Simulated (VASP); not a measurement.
# W3F in VASP: single point with PBE

Aim: the single point of W3F with PBE.

Everything below comes from runs of VASP 6.6.1. Logs are shortened: lines on timing, memory, paths and dates and some standing lists are left out, and cuts for length are marked.

## (1) The cell of the first run

The cell holds a slab with vacuum, 4 atoms: a = 2.855 Å, b = 2.855 Å, c = 20.945 Å, α = 90.00°, β = 90.00°, γ = 90.00°.

## (2) Single point, PBE, collinear spin

The input, INCAR:

```
ALGO     = Normal         # electronic algorithm
DIPOL    = 0.5 0.5 0.323
EDIFF    = 1E-6           # SCF threshold, eV
ENCUT    = 520            # plane-wave cutoff, eV
GGA      = PE             # functional
GGA_COMPAT= F            
IDIPOL   = 3            
ISIF     = 2              # what is computed and relaxed
ISMEAR   = 0              # smearing method
ISPIN    = 2              # spin polarisation
LASPH    = T              # aspherical terms in the spheres
LCHARG   = T              # write CHGCAR
LDIPOL   = T            
LELF     = T              # ELF
LMAXMIX  = 4              # l up to which the mixer works
LORBIT   = 11             # projections on sites
LREAL    = F              # projectors in reciprocal space
LVACPOTAV= T            
LVHAR    = T            
LWAVE    = F              # write WAVECAR
MAGMOM   = 0 0 0 1        # initial moments
NBANDS   = 36             # bands
NELM     = 200            # most SCF steps
NELMDL   = -8           
PREC     = Accurate       # precision mode
SIGMA    = 0.1            # smearing width, eV
```

The input, KPOINTS:

```
k-points
0
Gamma
  9 9 1
```

The input, POSCAR:

```
W3F
1.0
    2.8547213223      0.0000000000      0.0000000000
    0.0000000000      2.8547213223      0.0000000000
    0.0000000000      0.0000000000     20.9446427381
W F
3 1
Direct
    0.5000000000      0.5000000000      0.1909796242
    0.0000000000      0.0000000000      0.2851223695
    0.5000000000      0.5000000000      0.3793162212
    0.5000000000      1.0000000000      0.4380424557
```

Potentials or basis: VASP PAW PBE potentials, release 64 (W_sv, F).

Run with:

```bash
> cat potpaw_PBE.64/W_sv/POTCAR potpaw_PBE.64/F/POTCAR > POTCAR
> mpirun -np 1 vasp_std > vasp.out
```

OUTCAR:

```text
EDIFF = 1E-6
   ENCUT = 520
   GGA = PE
   ISIF = 2
   ISMEAR = 0
   ISPIN = 2
   LASPH = T
   LORBIT = 11
   LREAL = F
   NELM = 200
   NELMDL = -8
   PREC = Accurate

 ion  position               nearest neighbor table
   1  0.500  0.500  0.191-   2 2.82   2 2.82   2 2.82   2 2.82
   2  0.000  0.000  0.285-   1 2.82   1 2.82   1 2.82   1 2.82   3 2.82   3 2.82   3 2.82   3 2.82

   3  0.500  0.500  0.379-   4 1.88   4 1.88   2 2.82   2 2.82   2 2.82   2 2.82
   4  0.500  0.000  0.438-   3 1.88   3 1.88

  LATTYP: Found a simple tetragonal cell.
 ALAT       =     2.8547213223
 C/A-ratio  =     7.3368432058

  Lattice vectors:

 A1 = (   2.8547213223,   0.0000000000,   0.0000000000)
 A2 = (   0.0000000000,   2.8547213223,   0.0000000000)
 A3 = (   0.0000000000,   0.0000000000,  20.9446427381)

Analysis of symmetry for initial positions (statically):
=====================================================================
 Subroutine PRICEL returns:
 Original cell was already a primitive cell.

 Routine SETGRP: Setting up the symmetry group for a
 simple tetragonal supercell.

 Subroutine GETGRP returns: Found  4 space group operations
 (whereof  4 operations were pure point group operations)
 out of a pool of 16 trial point group operations.

The static configuration has the point symmetry C_2v.

Analysis of symmetry for dynamics (positions and initial velocities):
=====================================================================
 Subroutine PRICEL returns:
 Original cell was already a primitive cell.

 Routine SETGRP: Setting up the symmetry group for a
 simple tetragonal supercell.

 Subroutine GETGRP returns: Found  4 space group operations
 (whereof  4 operations were pure point group operations)
 out of a pool of 16 trial point group operations.

The dynamic configuration has the point symmetry C_2v.

Analysis of structural, dynamic, and magnetic symmetry:
=====================================================================
 Subroutine PRICEL returns:
 Original cell was already a primitive cell.

 Routine SETGRP: Setting up the symmetry group for a
 simple tetragonal supercell.

 Subroutine GETGRP returns: Found  4 space group operations
 (whereof  4 operations were pure point group operations)
 out of a pool of 16 trial point group operations.

The overall configuration has the point symmetry C_2v.

 Subroutine INISYM returns: Found  4 space group operations
 (whereof  4 operations are pure point group operations),
 and found     1 'primitive' translations

----------------------------------------------------------------------------------------

                                     Primitive cell

  volume of cell :     170.6870

  direct lattice vectors                    reciprocal lattice vectors
     2.854721322  0.000000000  0.000000000     0.350296890  0.000000000  0.000000000
     0.000000000  2.854721322  0.000000000     0.000000000  0.350296890  0.000000000
     0.000000000  0.000000000 20.944642738     0.000000000  0.000000000  0.047744906

  length of vectors
     2.854721322  2.854721322 20.944642738     0.350296890  0.350296890  0.047744906

  position of ions in fractional coordinates (direct lattice)
     0.500000000  0.500000000  0.190979624
     0.000000000  0.000000000  0.285122370
     0.500000000  0.500000000  0.379316221
     0.500000000  0.000000000  0.438042456

  ion indices of the primitive-cell ions
   primitive index   ion index
                 1           1
                 2           2
                 3           3
                 4           4

----------------------------------------------------------------------------------------

 KPOINTS: k-points

Automatic generation of k-mesh.
 Grid dimensions read from file:
 generate k-points for:    9    9    1

 Generating k-lattice:

  Cartesian coordinates                     Fractional coordinates (reciprocal lattice)
     0.038921877  0.000000000  0.000000000     0.111111111  0.000000000  0.000000000
     0.000000000  0.038921877  0.000000000     0.000000000  0.111111111  0.000000000
     0.000000000  0.000000000  0.047744906     0.000000000  0.000000000  1.000000000

  Length of vectors
     0.038921877  0.038921877  0.047744906

  Shift w.r.t. Gamma in fractional coordinates (k-lattice)
     0.000000000  0.000000000  0.000000000

 Subroutine IBZKPT returns following result:
 ===========================================

 Found     25 irreducible k-points:

 Following reciprocal coordinates:
            Coordinates               Weight
  0.000000  0.000000  0.000000      1.000000
  0.111111  0.000000  0.000000      2.000000
  0.000000  0.111111  0.000000      2.000000
  0.222222  0.000000  0.000000      2.000000
  0.000000  0.222222  0.000000      2.000000
  0.333333  0.000000  0.000000      2.000000
[... 16 lines left out ...]
  0.444444  0.333333  0.000000      4.000000
 -0.333333  0.444444  0.000000      4.000000
   k-points           NKPTS =     25   k-points in BZ     NKDIM =     25   number of bands    NBANDS=     36
   number of dos      NEDOS =    301   number of ions     NIONS =      4
   total plane-waves  NPLWV =  92160
   dimension x,y,z NGX =    24 NGY =   24 NGZ =  160
   dimension x,y,z NGXF=    48 NGYF=   48 NGZF=  320
   ions per type =               3   1
   NGX,Y,Z   is equivalent  to a cutoff of  13.98, 13.98, 12.70 a.u.
   NGXF,Y,Z  is equivalent  to a cutoff of  27.95, 27.95, 25.40 a.u.
 SYSTEM =  unknown system
   PREC   = accura    normal or accurate (medium, high low for compatibility)
   ISTART =      0    job   : 0-new  1-cont  2-samecut
   ICHARG =      2    charge: 1-file 2-atom 10-const
   ISPIN  =      2    spin polarized calculation?
   LNONCOLLINEAR =      F non collinear calculations
   LSORBIT =      F    spin-orbit coupling
   LASPH  =      T    aspherical Exc in radial PAW
   ENCUT  =  520.0 eV  38.22 Ry    6.18 a.u.   5.31  5.31 38.94*2*pi/ulx,y,z
   NELM   =    200;   NELMIN=  2; NELMDL= -8     # of ELM steps
   EDIFF  = 0.1E-05   stopping-criterion for ELM
   LREAL  =      F    real-space projection
   EDIFFG = 0.1E-04   stopping-criterion for IOM
   NSW    =      0    number of steps for IOM
   IBRION =     -1    ionic relax: 0-MD 1-quasi-New 2-CG
   NFREE  =      0    steps in history (QN), initial steepest desc. (CG)
   ISIF   =      2    stress and relaxation
   ISYM   =      2    0-nonsym 1-usesym 2-fastsym
   POTIM  = 0.5000    time-step for ionic-motion
   TEBEG  =    0.0;   TEEND  =   0.0 temperature during run
   PSTRESS=    0.0 pullay stress
   NELECT =      49.0000    total number of electrons
   NUPDOWN=      -1.0000    fix difference up-down
   EMIN   =  10.00;   EMAX   =-10.00  energy-range for DOS
   EFERMI =   0.00;   METHOD = LEGACY
   ISMEAR =     0;   SIGMA  =   0.10  broadening in eV -4-tet -1-fermi 0-gaus
   EFERMI_NEDOS =   21; number of points for ismear=-14 and -15
   IALGO  =     38    algorithm
   IMIX   =      4    mixing-type and parameters
     AMIX     =   0.40;   BMIX     =  1.00
     AMIX_MAG =   1.60;   BMIX_MAG =  1.00
  volume/ion in A,a.u.               =      42.67       287.96
  Fermi-wavevector in a.u.,A,eV,Ry     =   1.079958  2.040824 15.868591  1.166309
  Thomas-Fermi vector in A             =   2.215936
   LORBIT       =     11    0 simple, 1 ext, 2 COOP (PROOUT), +10 PAW based schemes
   GGA     = PE    functional components
   LHFCALC =     F    Hartree Fock is set to
   AEXX    =    0.0000 exact exchange contribution
   IVDW    =     0    specifies the selected vdW correction
   LEPSILON=     F    determine dielectric tensor
   LRPA    =     F    only Hartree local field effects (RPA)
 spin polarized calculation
 Gauss-broadening in eV      SIGMA  =   0.10
  energy-cutoff  :      520.00
  volume of cell :      170.69
 maximum number of plane-waves:      4637
 NGX is ok and might be reduce to    24
   NGX = 11   NGY = 11   NGZ = 77

 dipolmoment           0.000000      0.000000      0.421601 electrons x Angstroem

 number of electron      49.0000001 magnetization       0.0001634

 dipolmoment           0.000000      0.000000     -0.047938 electrons x Angstroem

 Free energy of the ion-electron system (eV)
  ---------------------------------------------------
  ext. energy  EPLUGINS =         0.00000000
  ---------------------------------------------------
  free energy    TOTEN  =       -39.08678963 eV

  energy without entropy =      -39.06673552  energy(sigma->0) =      -39.07676258

 E-fermi :   0.7373     XC(G=0):  -5.1785

 val. band max:        0.7218045799   @ k =   0.3333   0.2222   0.0000
 cond. band min:       0.7611467703   @ k =   0.0000   0.3333   0.0000
 fundamental gap:      0.0393421904
 Fermi energy:         0.7372707022

 spin component 1

 k-point     1 :       0.0000    0.0000    0.0000
  band No.  band energies     occupation
      1     -73.7243      1.00000
      2     -73.0857      1.00000
      3     -72.8756      1.00000
      4     -38.4035      1.00000
      5     -37.9081      1.00000
      6     -37.5574      1.00000
[... 925 lines left out ...]
     35       8.9860      0.00000
     36       9.6336      0.00000

 [... further k-points ...]

 spin component 2

 k-point     1 :       0.0000    0.0000    0.0000
  band No.  band energies     occupation
      1     -73.7243      1.00000
      2     -73.0857      1.00000
      3     -72.8756      1.00000
      4     -38.4035      1.00000
      5     -37.9081      1.00000
      6     -37.5574      1.00000
[... 925 lines left out ...]
     35       8.9991      0.00000
     36       9.6379      0.00000

 [... further k-points ...]

------------------------ aborting loop because EDIFF is reached ----------------------------------------

  FORCE on cell =-STRESS in cart. coord.  units (eV):
  Direction    XX          YY          ZZ          XY          YZ          ZX
  --------------------------------------------------------------------------------------
  -------------------------------------------------------------------------------------
  Total       -1.7165045      3.5890625      9.0133738      0.0000000      0.0000000      0.0000000
  in kB      -16.1122112     33.6892400     84.6053005      0.0000000      0.0000000      0.0000000
  external PRESSURE =      34.0607765 kB  Pullay stress =       0.0000000 kB

 VOLUME and BASIS-vectors are now :
 -----------------------------------------------------------------------------
  energy-cutoff  :      520.00
  volume of cell :      170.69
      direct lattice vectors                 reciprocal lattice vectors
     2.854721322  0.000000000  0.000000000     0.350296890  0.000000000  0.000000000
     0.000000000  2.854721322  0.000000000     0.000000000  0.350296890  0.000000000
     0.000000000  0.000000000 20.944642738     0.000000000  0.000000000  0.047744906

 POSITION                                       TOTAL-FORCE (eV/Angst)
 -----------------------------------------------------------------------------------
      1.42736      1.42736      4.00000         0.000000      0.000000     -0.165626
      0.00000      0.00000      5.97179         0.000000      0.000000      0.499975
      1.42736      1.42736      7.94464         0.000000      0.000000     -7.998728
      1.42736      0.00000      9.17464         0.000000      0.000000      7.664378
 -----------------------------------------------------------------------------------
    total drift:                                0.000000      0.000000     -0.000247

  FREE ENERGIE OF THE ION-ELECTRON SYSTEM (eV)
  ---------------------------------------------------
  free  energy   TOTEN  =       -39.0867896332 eV

  energy  without entropy=      -39.0667355229  energy(sigma->0) =      -39.07676258

 vacuum level on the upper side and lower side of the slab         4.259         5.323

 total charge

# of ion       s       p       d       tot
------------------------------------------
    1        2.407   6.165   3.334  11.906
    2        2.402   6.334   3.330  12.066
    3        2.382   6.330   3.438  12.150
    4        1.750   4.424   0.000   6.173
--------------------------------------------------
tot          8.941  23.253  10.102  42.296

 magnetization (x)

# of ion       s       p       d       tot
------------------------------------------
    1        0.000   0.000   0.000   0.000
    2        0.000  -0.000   0.000   0.000
    3        0.000   0.000   0.000   0.000
    4       -0.000  -0.000   0.000  -0.000
--------------------------------------------------
tot          0.000   0.000   0.000   0.000
```

Run time: 17 min. Hardware: 1 thread of Intel Xeon 8259CL, shared host; peak memory 0.5 GiB.

Results:

* Free energy: -39.0868 eV
* Largest force: 7.999 eV/Å
* Net moment: 0.00 μB per cell
* Valence electrons inside the program's atomic spheres: W 11.91, 12.07, 12.15; F 6.17

Forces in eV/Å, atoms in the order of the input:
```
W    0.000  0.000 -0.166
W    0.000  0.000  0.500
W    0.000  0.000 -7.999
F    0.000  0.000  7.664
```

Caveat: spin-orbit coupling is left out, which moves the levels of the heavy elements.
